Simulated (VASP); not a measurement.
**TlS under changes of volume**

One of the cells (23.708 Å³/atom); the others are scaled copies at fixed shape and fractional positions:

```
Tl S
1.0
     3.61945    0.00000    0.00000
     0.00000    3.61945    0.00000
     0.00000    0.00000    3.61945
Tl S
1 1
Cartesian
  1.8097 1.8097 1.8097
  0.0000 0.0000 0.0000
```

The cell comes from a database or a generator and needn't be the stable form of this composition.

| Property | Result |
| --- | --- |
| Program | VASP 6.6.1 |
| Functional | PBE |
| Potentials or basis | VASP PAW PBE potentials, release 64 (Tl_d, S) |
| Cutoff | 520 eV |
| k mesh | 7 × 7 × 7 |
| Occupations | fermi-dirac, width 0.05 eV |
| Spin | no spin polarisation |

```csv
volume (Å³/atom),energy over the lowest point (meV/atom),pressure (GPa)
21.849,14.43,3.5
22.314,6.15,2.2
22.778,?,?
23.708,0.00,-0.7
24.173,3.09,-1.5
24.638,8.26,-2.1
```

Task: What does the run at 22.778 Å³/atom give?

Result: Energy over the lowest point 1.25 meV/atom; pressure 1.1 GPa.

Worked out: A Birch-Murnaghan fit of order 3 (a polynomial in V^(-2/3)) to the other rows has its minimum at 23.34 Å³/atom with B0 = V·E''(V) = 45 GPa and B' = 4.9. It gives 1.23 meV/atom at 22.778 Å³/atom, against the run's 1.25, and -dE/dV = 1.2 GPa, against 1.1.

Energies are extrapolated to zero smearing.

Run times: 5 timed runs behind this (PBE equation of state; inputs of 2 atoms) took 6.2 to 10 s of wall time each (median 7.2 s), on one MPI rank of Intel Xeon 6975P-C (Granite Rapids). Launch command: `mpirun -np 1 vasp_std > vasp.out`. The hosts were shared with other jobs.
